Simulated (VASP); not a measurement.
## Y: energy above the lowest point against volume scale, fitted and tested on a withheld row

System: Y, 2 Y in the cell, space group P6_3/mmc. From the study “A VASP study of Y (PBEsol): structure first, properties next”.

Method: PBEsol; plane waves and PAW (Y_sv) (VASP 6.6.1). Settings shared by all rows: PAW datasets (Y_sv), PAW release PBE 64, 7×7×4 k-mesh, ENCUT 400 eV, ISMEAR 1, SIGMA 0.2 eV. Spin-orbit coupling is left out; it would split some degenerate bands. The k-sampling is coarse for a metal, so the Fermi level, pressures and the shape of the cell carry errors. All values are for a static lattice at zero temperature.

Results; the value marked ? is withheld:

```tsv
volume scale	energy above the lowest point (meV/atom)
0.94	?
0.96	7.97
0.98	2.10
1	0.00
1.02	1.39
1.04	6.04
1.06	13.69
```

What energy above the lowest point should the row at volume scale = 0.94 hold? Fit a suitable law to the other rows.

**Law.** Energy against volume follows the Birch–Murnaghan form, which is a polynomial in the Eulerian strain: third order, a cubic in t = (V/1)^(−2/3) − 1. In symbols, E = c0 + c1 t + c2 t² + c3 t³, with energy above the lowest point in meV/atom.

**Fit.** Least squares on 6 rows gives c0 = -0.0019114, c1 = 23.2012, c2 = 9804.61 and c3 = -6211.37.

```tsv
volume scale	t	computed	fit	computed − fit
0.96	0.027588	7.97	7.970	0.000
0.98	0.01356	2.10	2.100	0.000
1	0	0.00	-0.002	0.002
1.02	-0.013115	1.39	1.394	-0.004
1.04	-0.025808	6.04	6.037	0.003
1.06	-0.038101	13.69	13.691	-0.001
```

The slope vanishes at t = -0.001182, so the minimum lies at V = 1 × (1 + t)^(−3/2) = 1.002.

Shape and fractional positions are held, so this modulus can lie above that of a cell free to relax.

**Prediction.** At volume scale = 0.94, t = 0.042113, so the law predicts 17.900 meV/atom. The computed value is 17.87 meV/atom, 0.030 below the prediction. The row lies beyond the fitted rows, so this is an extrapolation. The miss is 12 times the rms residual of the fit, 0.002.

Wall times in the study that this comes from, which may hold more runs than are used here (VASP, SCF, PBEsol, Y, 2 atoms, k-mesh 7×7×4, cutoff 400 eV): 7 runs, 6.2 to 8 s each, on 2 MPI ranks of Intel Xeon 6975P-C (Granite Rapids), shared host.

[Lines on the potential files, build, host, timing and source positions are cut from VASP's logs without a mark.]

[Logs are printed without paths, hosts, clocks, repeated set-up lines and the standing remarks that a program may print on its own settings, such as how far it seeks lower states.]

[Hosts, paths, dates, database ids (printed as entryN), source tags and the programs' standing remarks are cut or masked in the printed files.]

[A measured line is paired with the nearest computed mode of its activity, which favours agreement.]

[In band tables of VASP the shares of atoms and orbitals are scaled to a sum of 1 inside the atoms' spheres.]
